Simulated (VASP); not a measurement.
# CdCu3 (Pm-3m) in VASP: notebook

CdCu3 is run at these levels: PBEsol; tasks: single point.

Program: VASP 6.6.1. These are calculated values, not measurements. Logs are shortened: lines on timing, memory, paths and dates and some standing lists are left out, and cuts for length are marked.

## Step 1: The cell of the first run

The structure is cubic, space group Pm-3m (No. 221). Conventional cell: a = 3.666 Å, b = 3.666 Å, c = 3.666 Å, α = 90.00°, β = 90.00°, γ = 90.00°. Cd (site symmetry m-3m) has 12 Cu at 2.59 Å within 3.4 Å. Cu (site symmetry 4/mmm) has 4 Cd at 2.59 Å and 8 Cu at 2.59 Å within 3.4 Å.

## Step 2: Single point, PBEsol

INCAR

```
SYSTEM = CdCu3
PREC = Accurate
ENCUT = 520
EDIFF = 1E-7
ISMEAR = -1
SIGMA = 0.1
LREAL = .False.
LASPH = .True.
NELM = 60
ALGO = Normal
ISIF = 2
LWAVE = .False.
LCHARG = .True.
GGA = PS
LELF = .True.
LVHAR = .True.
NBANDS = 30
```

KPOINTS

```
regular mesh
0
Gamma
  6 6 6
  0 0 0
```

POSCAR

```
CdCu3
1.0
    3.6661079477      0.0000000000      0.0000000000
    0.0000000000      3.6661079477      0.0000000000
    0.0000000000      0.0000000000      3.6661079477
Cd Cu
1 3
Direct
    0.0000000000      0.0000000000      0.0000000000
    0.0000000000      0.5000000000      0.5000000000
    0.5000000000      0.0000000000      0.5000000000
    0.5000000000      0.5000000000      0.0000000000
```

Potentials or basis: VASP PAW PBE potentials, release 64 (Cd, Cu).

Started as:

```bash
cat potpaw_PBE.64/Cd/POTCAR potpaw_PBE.64/Cu/POTCAR > POTCAR
mpirun -np 1 vasp_std > vasp.out
```

OUTCAR:

```text
SYSTEM = CdCu3
   PREC = Accurate
   ENCUT = 520
   EDIFF = 1E-7
   ISMEAR = -1
   LREAL = .False.
   LASPH = .True.
   NELM = 60
   ISIF = 2
   GGA = PS

 ion  position               nearest neighbor table
   1  0.000  0.000  0.000-   2 2.59   3 2.59   4 2.59   2 2.59   3 2.59   2 2.59   4 2.59   2 2.59
                             3 2.59   4 2.59   3 2.59   4 2.59
   2  0.000  0.500  0.500-   1 2.59   3 2.59   4 2.59   1 2.59   4 2.59   1 2.59   3 2.59   1 2.59
                             3 2.59   4 2.59   4 2.59   3 2.59
   3  0.500  0.000  0.500-   1 2.59   2 2.59   4 2.59   1 2.59   4 2.59   2 2.59   4 2.59   4 2.59
                             1 2.59   2 2.59   1 2.59   2 2.59
   4  0.500  0.500  0.000-   1 2.59   2 2.59   3 2.59   2 2.59   3 2.59   1 2.59   3 2.59   3 2.59
                             1 2.59   2 2.59   2 2.59   1 2.59

  LATTYP: Found a simple cubic cell.
 ALAT       =     3.6661079477

  Lattice vectors:

 A1 = (   3.6661079477,   0.0000000000,   0.0000000000)
 A2 = (   0.0000000000,   3.6661079477,   0.0000000000)
 A3 = (   0.0000000000,   0.0000000000,   3.6661079477)

Analysis of symmetry for initial positions (statically):
=====================================================================
 Subroutine PRICEL returns:
 Original cell was already a primitive cell.

 Routine SETGRP: Setting up the symmetry group for a
 simple cubic supercell.

 Subroutine GETGRP returns: Found 48 space group operations
 (whereof 48 operations were pure point group operations)
 out of a pool of 48 trial point group operations.

The static configuration has the point symmetry O_h .

Analysis of symmetry for dynamics (positions and initial velocities):
=====================================================================
 Subroutine PRICEL returns:
 Original cell was already a primitive cell.

 Routine SETGRP: Setting up the symmetry group for a
 simple cubic supercell.

 Subroutine GETGRP returns: Found 48 space group operations
 (whereof 48 operations were pure point group operations)
 out of a pool of 48 trial point group operations.

The dynamic configuration has the point symmetry O_h .

 Subroutine INISYM returns: Found 48 space group operations
 (whereof 48 operations are pure point group operations),
 and found     1 'primitive' translations

----------------------------------------------------------------------------------------
[... 90 lines left out ...]
   ENCUT  =  520.0 eV  38.22 Ry    6.18 a.u.   6.82  6.82  6.82*2*pi/ulx,y,z
   NELM   =     60;   NELMIN=  2; NELMDL= -5     # of ELM steps
   EDIFF  = 0.1E-06   stopping-criterion for ELM
   LREAL  =      F    real-space projection
   EDIFFG = 0.1E-05   stopping-criterion for IOM
   NSW    =      0    number of steps for IOM
   IBRION =     -1    ionic relax: 0-MD 1-quasi-New 2-CG
   NFREE  =      0    steps in history (QN), initial steepest desc. (CG)
   ISIF   =      2    stress and relaxation
   ISYM   =      2    0-nonsym 1-usesym 2-fastsym
   POTIM  = 0.5000    time-step for ionic-motion
   TEBEG  =    0.0;   TEEND  =   0.0 temperature during run
   PSTRESS=    0.0 pullay stress
   NELECT =      45.0000    total number of electrons
   NUPDOWN=      -1.0000    fix difference up-down
   EMIN   =  10.00;   EMAX   =-10.00  energy-range for DOS
   EFERMI =   0.00;   METHOD = LEGACY
   ISMEAR =    -1;   SIGMA  =   0.10  broadening in eV -4-tet -1-fermi 0-gaus
   EFERMI_NEDOS =   21; number of points for ismear=-14 and -15
   IALGO  =     38    algorithm
   IMIX   =      4    mixing-type and parameters
     AMIX     =   0.40;   BMIX     =  1.00
     AMIX_MAG =   1.60;   BMIX_MAG =  1.00
  volume/ion in A,a.u.               =      12.32        83.13
  Fermi-wavevector in a.u.,A,eV,Ry     =   1.588329  3.001506 34.324621  2.522788
  Thomas-Fermi vector in A             =   2.687349
   LORBIT       =      0    0 simple, 1 ext, 2 COOP (PROOUT), +10 PAW based schemes
   GGA     = PS    functional components
   LHFCALC =     F    Hartree Fock is set to
   AEXX    =    0.0000 exact exchange contribution
   IVDW    =     0    specifies the selected vdW correction
   LEPSILON=     F    determine dielectric tensor
   LRPA    =     F    only Hartree local field effects (RPA)
 non-spin polarized calculation
  energy-cutoff  :      520.00
  volume of cell :       49.27
 maximum number of plane-waves:      1357
 NGX is ok and might be reduce to    28
   NGX = 13   NGY = 13   NGZ = 13

 number of electron      45.0000085 magnetization

 Free energy of the ion-electron system (eV)
  ---------------------------------------------------
  ext. energy  EPLUGINS =         0.00000000
  ---------------------------------------------------
  free energy    TOTEN  =       -13.68978467 eV

  energy without entropy =      -13.65846263  energy(sigma->0) =      -13.67412365

 E-fermi :   7.2405     XC(G=0): -13.1605

 val. band max:        7.2037719270   @ k =   0.5000   0.3333   0.3333
 cond. band min:       7.4506356739   @ k =   0.1667   0.1667   0.1667
 fundamental gap:      0.2468637468
 Fermi energy:         7.2405149096

 k-point     1 :       0.0000    0.0000    0.0000
  band No.  band energies     occupation
      1      -3.1683      2.00000
      2      -2.5259      2.00000
      3      -2.5259      2.00000
      4      -2.0903      2.00000
      5      -2.0903      2.00000
      6      -2.0903      2.00000
[... 649 lines left out ...]
     29      26.2061      0.00000
     30      26.2062      0.00000

------------------------ aborting loop because EDIFF is reached ----------------------------------------

  FORCE on cell =-STRESS in cart. coord.  units (eV):
  Direction    XX          YY          ZZ          XY          YZ          ZX
  --------------------------------------------------------------------------------------
  -------------------------------------------------------------------------------------
  Total        4.1580295      4.1580295      4.1580295      0.0000000     -0.0000000      0.0000000
  in kB      135.2017784    135.2017784    135.2017784      0.0000000     -0.0000000      0.0000000
  external PRESSURE =     135.2017784 kB  Pullay stress =       0.0000000 kB

 VOLUME and BASIS-vectors are now :
 -----------------------------------------------------------------------------
  energy-cutoff  :      520.00
  volume of cell :       49.27
      direct lattice vectors                 reciprocal lattice vectors
     3.666107948  0.000000000  0.000000000     0.272768837  0.000000000  0.000000000
     0.000000000  3.666107948  0.000000000     0.000000000  0.272768837  0.000000000
     0.000000000  0.000000000  3.666107948     0.000000000  0.000000000  0.272768837

 POSITION                                       TOTAL-FORCE (eV/Angst)
 -----------------------------------------------------------------------------------
      0.00000      0.00000      0.00000         0.000000      0.000000      0.000000
      0.00000      1.83305      1.83305         0.000000      0.000000      0.000000
      1.83305      0.00000      1.83305         0.000000      0.000000      0.000000
      1.83305      1.83305      0.00000         0.000000      0.000000      0.000000
 -----------------------------------------------------------------------------------
    total drift:                                0.000000      0.000000      0.000000

  FREE ENERGIE OF THE ION-ELECTRON SYSTEM (eV)
  ---------------------------------------------------
  free  energy   TOTEN  =       -13.6897846698 eV

  energy  without entropy=      -13.6584626336  energy(sigma->0) =      -13.67412365
```

OSZICAR:

```text
N       E                     dE             d eps       ncg     rms          rms(c)
DAV:   1     0.372507323501E+03    0.37251E+03   -0.21312E+04  1304   0.250E+03
DAV:   2     0.135393481858E+02   -0.35897E+03   -0.34240E+03  1200   0.425E+02
DAV:   3    -0.163047547127E+02   -0.29844E+02   -0.28324E+02  1346   0.163E+02
DAV:   4    -0.168874570359E+02   -0.58270E+00   -0.58206E+00  1426   0.290E+01
DAV:   5    -0.168944829401E+02   -0.70259E-02   -0.70255E-02  1590   0.283E+00    0.193E+01
DAV:   6    -0.155408378993E+02    0.13536E+01   -0.30852E+01  1380   0.117E+02    0.850E+00
DAV:   7    -0.137205548863E+02    0.18203E+01   -0.73969E+00  1388   0.702E+01    0.542E+00
DAV:   8    -0.137224035272E+02   -0.18486E-02   -0.35304E-01  1610   0.545E+00    0.365E+00
DAV:   9    -0.136965772293E+02    0.25826E-01   -0.18449E-01  1580   0.961E+00    0.732E-01
DAV:  10    -0.136898006046E+02    0.67766E-02   -0.29300E-02  1578   0.408E+00    0.755E-02
DAV:  11    -0.136898022318E+02   -0.16272E-05   -0.94306E-04  1634   0.412E-01    0.266E-02
DAV:  12    -0.136897837956E+02    0.18436E-04   -0.10965E-04  1518   0.145E-01    0.905E-03
DAV:  13    -0.136897844539E+02   -0.65826E-06   -0.50350E-06  1402   0.218E-02    0.737E-03
DAV:  14    -0.136897848334E+02   -0.37953E-06   -0.83021E-07  1626   0.185E-02    0.185E-03
DAV:  15    -0.136897847070E+02    0.12639E-06   -0.10354E-07   842   0.601E-03    0.278E-04
DAV:  16    -0.136897846698E+02    0.37231E-07   -0.24497E-08   798   0.146E-03
   1 F= -.13689785E+02 E0= -.13674124E+02  d E =-.313220E-01
```

It took 18 s on 1 thread of Intel Xeon 6975P-C (Granite Rapids), shared host; peak memory 0.17 GiB.

What came out:

* Free energy: -13.6898 eV
* Pressure: 13.5 GPa
* Band gap on the k mesh: zero (an odd number of electrons rules out a gap without spin polarisation)

Levels at points of the mesh, in eV from the Fermi level:
```
           k point  band 18  band 19  band 20  band 21  band 22  band 23  band 24  band 25  band 26  band 27
(0.00, 0.00, 0.00)    -2.17    -1.95    -1.95    -1.95     0.46     0.46     0.46     6.21     6.21     6.29
(0.50, 0.00, 0.00)    -2.82    -2.77    -2.77    -2.38    -1.95     5.10     5.10     5.42     5.42     7.29
(0.50, 0.50, 0.00)    -2.96    -2.76    -2.64    -1.63    -1.47    -0.98    -0.98     8.67     8.84     8.91
(0.50, 0.50, 0.50)    -2.15    -2.15    -2.15    -2.11    -2.11    -2.11    -1.53     2.67     2.87     2.87
```

Caveat: the cell stands under pressure; the PAW data sets were made with another functional, which shifts forces and pressure a little.

## Step 3: Single point, PBEsol

This run uses another cell than the first one, of 12.88 Å³/atom.

INCAR

```
SYSTEM = CdCu3
ALGO     = Normal         ! electronic algorithm
EDIFF    = 1E-7           ! SCF threshold, eV
ENCUT    = 520            ! plane-wave cutoff, eV
GGA      = PS             ! functional
ISIF     = 2              ! what is computed and relaxed
ISMEAR   = -1             ! smearing method
LASPH    = .True.         ! aspherical terms in the spheres
LCHARG   = .False.        ! write CHGCAR
LREAL    = .False.        ! projectors in reciprocal space
LWAVE    = .False.        ! write WAVECAR
NBANDS   = 30             ! bands
NELM     = 60             ! most SCF steps
PREC     = Accurate       ! precision mode
SIGMA    = 0.1            ! smearing width, eV
```

KPOINTS

```
k-points
0
Gamma
  6 6 6
  0 0 0
```

POSCAR

```
CdCu3
1.0
    3.7208340451      0.0000000000      0.0000000000
    0.0000000000      3.7208340451      0.0000000000
    0.0000000000      0.0000000000      3.7208340451
Cd Cu
1 3
Direct
    0.0000000000      0.0000000000      0.0000000000
    0.0000000000      0.5000000000      0.5000000000
    0.5000000000      0.0000000000      0.5000000000
    0.5000000000      0.5000000000      0.0000000000
```

Potentials or basis: VASP PAW PBE potentials, release 64 (Cd, Cu).

Started as:

```bash
cat potpaw_PBE.64/Cd/POTCAR potpaw_PBE.64/Cu/POTCAR > POTCAR
mpirun -np 1 vasp_std > vasp.out
```

OUTCAR:

```text
SYSTEM = CdCu3
   EDIFF = 1E-7
   ENCUT = 520
   GGA = PS
   ISIF = 2
   ISMEAR = -1
   LASPH = .True.
   LREAL = .False.
   NELM = 60
   PREC = Accurate

 ion  position               nearest neighbor table
   1  0.000  0.000  0.000-   2 2.63   3 2.63   4 2.63   2 2.63   3 2.63   2 2.63   4 2.63   2 2.63
                             3 2.63   4 2.63   3 2.63   4 2.63
   2  0.000  0.500  0.500-   1 2.63   3 2.63   4 2.63   1 2.63   4 2.63   1 2.63   3 2.63   1 2.63
                             3 2.63   4 2.63   4 2.63   3 2.63
   3  0.500  0.000  0.500-   1 2.63   2 2.63   4 2.63   1 2.63   4 2.63   2 2.63   4 2.63   4 2.63
                             1 2.63   2 2.63   1 2.63   2 2.63
   4  0.500  0.500  0.000-   1 2.63   2 2.63   3 2.63   2 2.63   3 2.63   1 2.63   3 2.63   3 2.63
                             1 2.63   2 2.63   2 2.63   1 2.63

  LATTYP: Found a simple cubic cell.
 ALAT       =     3.7208340451

  Lattice vectors:

 A1 = (   3.7208340451,   0.0000000000,   0.0000000000)
 A2 = (   0.0000000000,   3.7208340451,   0.0000000000)
 A3 = (   0.0000000000,   0.0000000000,   3.7208340451)

Analysis of symmetry for initial positions (statically):
=====================================================================
 Subroutine PRICEL returns:
 Original cell was already a primitive cell.

 Routine SETGRP: Setting up the symmetry group for a
 simple cubic supercell.

 Subroutine GETGRP returns: Found 48 space group operations
 (whereof 48 operations were pure point group operations)
 out of a pool of 48 trial point group operations.

The static configuration has the point symmetry O_h .

Analysis of symmetry for dynamics (positions and initial velocities):
=====================================================================
 Subroutine PRICEL returns:
 Original cell was already a primitive cell.

[... 121 lines left out ...]
   ISMEAR =    -1;   SIGMA  =   0.10  broadening in eV -4-tet -1-fermi 0-gaus
   EFERMI_NEDOS =   21; number of points for ismear=-14 and -15
   IALGO  =     38    algorithm
   IMIX   =      4    mixing-type and parameters
     AMIX     =   0.40;   BMIX     =  1.00
     AMIX_MAG =   1.60;   BMIX_MAG =  1.00
  volume/ion in A,a.u.               =      12.88        86.91
  Fermi-wavevector in a.u.,A,eV,Ry     =   1.564968  2.957360 33.322352  2.449124
  Thomas-Fermi vector in A             =   2.667513
   LORBIT       =      0    0 simple, 1 ext, 2 COOP (PROOUT), +10 PAW based schemes
   GGA     = PS    functional components
   LHFCALC =     F    Hartree Fock is set to
   AEXX    =    0.0000 exact exchange contribution
   IVDW    =     0    specifies the selected vdW correction
   LEPSILON=     F    determine dielectric tensor
   LRPA    =     F    only Hartree local field effects (RPA)
 non-spin polarized calculation
  energy-cutoff  :      520.00
  volume of cell :       51.51
 maximum number of plane-waves:      1409
 NGX is ok and might be reduce to    28
   NGX = 13   NGY = 13   NGZ = 13

 number of electron      45.0000092 magnetization

 Free energy of the ion-electron system (eV)
  ---------------------------------------------------
  ext. energy  EPLUGINS =         0.00000000
  ---------------------------------------------------
  free energy    TOTEN  =       -13.82183199 eV

  energy without entropy =      -13.78578832  energy(sigma->0) =      -13.80381016

 E-fermi :   6.7184     XC(G=0): -12.8976

 val. band max:        6.7147535972   @ k =   0.5000   0.3333   0.3333
 cond. band min:       6.9091406973   @ k =   0.1667   0.1667   0.1667
 fundamental gap:      0.1943871002
 Fermi energy:         6.7183649874

 k-point     1 :       0.0000    0.0000    0.0000
  band No.  band energies     occupation
      1      -3.3240      2.00000
      2      -2.8240      2.00000
      3      -2.8240      2.00000
      4      -2.4355      2.00000
      5      -2.4355      2.00000
      6      -2.4355      2.00000
[... 649 lines left out ...]
     29      25.4150      0.00000
     30      25.4153      0.00000

------------------------ aborting loop because EDIFF is reached ----------------------------------------

  FORCE on cell =-STRESS in cart. coord.  units (eV):
  Direction    XX          YY          ZZ          XY          YZ          ZX
  --------------------------------------------------------------------------------------
  -------------------------------------------------------------------------------------
  Total        1.7815061      1.7815061      1.7815061      0.0000000      0.0000000     -0.0000000
  in kB       55.4085761     55.4085761     55.4085761      0.0000000      0.0000000     -0.0000000
  external PRESSURE =      55.4085761 kB  Pullay stress =       0.0000000 kB

 VOLUME and BASIS-vectors are now :
 -----------------------------------------------------------------------------
  energy-cutoff  :      520.00
  volume of cell :       51.51
      direct lattice vectors                 reciprocal lattice vectors
     3.720834045  0.000000000  0.000000000     0.268756947  0.000000000  0.000000000
     0.000000000  3.720834045  0.000000000     0.000000000  0.268756947  0.000000000
     0.000000000  0.000000000  3.720834045     0.000000000  0.000000000  0.268756947

 POSITION                                       TOTAL-FORCE (eV/Angst)
 -----------------------------------------------------------------------------------
      0.00000      0.00000      0.00000         0.000000      0.000000      0.000000
      0.00000      1.86042      1.86042         0.000000      0.000000      0.000000
      1.86042      0.00000      1.86042         0.000000      0.000000      0.000000
      1.86042      1.86042      0.00000         0.000000      0.000000      0.000000
 -----------------------------------------------------------------------------------
    total drift:                                0.000000      0.000000      0.000000

  FREE ENERGIE OF THE ION-ELECTRON SYSTEM (eV)
  ---------------------------------------------------
  free  energy   TOTEN  =       -13.8218319876 eV

  energy  without entropy=      -13.7857883233  energy(sigma->0) =      -13.80381016
```

OSZICAR:

```text
N       E                     dE             d eps       ncg     rms          rms(c)
DAV:   1     0.370995682893E+03    0.37100E+03   -0.20990E+04  1288   0.245E+03
DAV:   2     0.120148528614E+02   -0.35898E+03   -0.34187E+03  1200   0.417E+02
DAV:   3    -0.164373204889E+02   -0.28452E+02   -0.27217E+02  1346   0.161E+02
DAV:   4    -0.169702995112E+02   -0.53298E+00   -0.53230E+00  1450   0.273E+01
DAV:   5    -0.169761272804E+02   -0.58278E-02   -0.58275E-02  1668   0.248E+00    0.184E+01
DAV:   6    -0.158279234310E+02    0.11482E+01   -0.32243E+01  1374   0.118E+02    0.896E+00
DAV:   7    -0.138438316886E+02    0.19841E+01   -0.77670E+00  1394   0.701E+01    0.489E+00
DAV:   8    -0.138527486632E+02   -0.89170E-02   -0.39152E-01  1696   0.603E+00    0.338E+00
DAV:   9    -0.138294198625E+02    0.23329E-01   -0.18540E-01  1566   0.940E+00    0.689E-01
DAV:  10    -0.138218693038E+02    0.75506E-02   -0.32229E-02  1562   0.419E+00    0.824E-02
DAV:  11    -0.138218511559E+02    0.18148E-04   -0.10921E-03  1646   0.472E-01    0.275E-02
DAV:  12    -0.138218313994E+02    0.19757E-04   -0.12322E-04  1520   0.151E-01    0.105E-02
DAV:  13    -0.138218319007E+02   -0.50130E-06   -0.47220E-06  1640   0.229E-02    0.725E-03
DAV:  14    -0.138218320547E+02   -0.15403E-06   -0.85321E-07  1542   0.139E-02    0.109E-03
DAV:  15    -0.138218319876E+02    0.67147E-07   -0.13960E-07   866   0.562E-03
   1 F= -.13821832E+02 E0= -.13803810E+02  d E =-.360437E-01
```

Run time: 17 s. Hardware: 1 thread of Intel Xeon 6975P-C (Granite Rapids), shared host; peak memory 0.16 GiB.

What came out:

* Free energy: -13.8218 eV
* Pressure: 5.5 GPa
* Band gap on the k mesh: zero (an odd number of electrons rules out a gap without spin polarisation)

Caveat: the cell stands under pressure; the PAW data sets were made with another functional, which shifts forces and pressure a little.

(Part 1 of 2 ends here.)
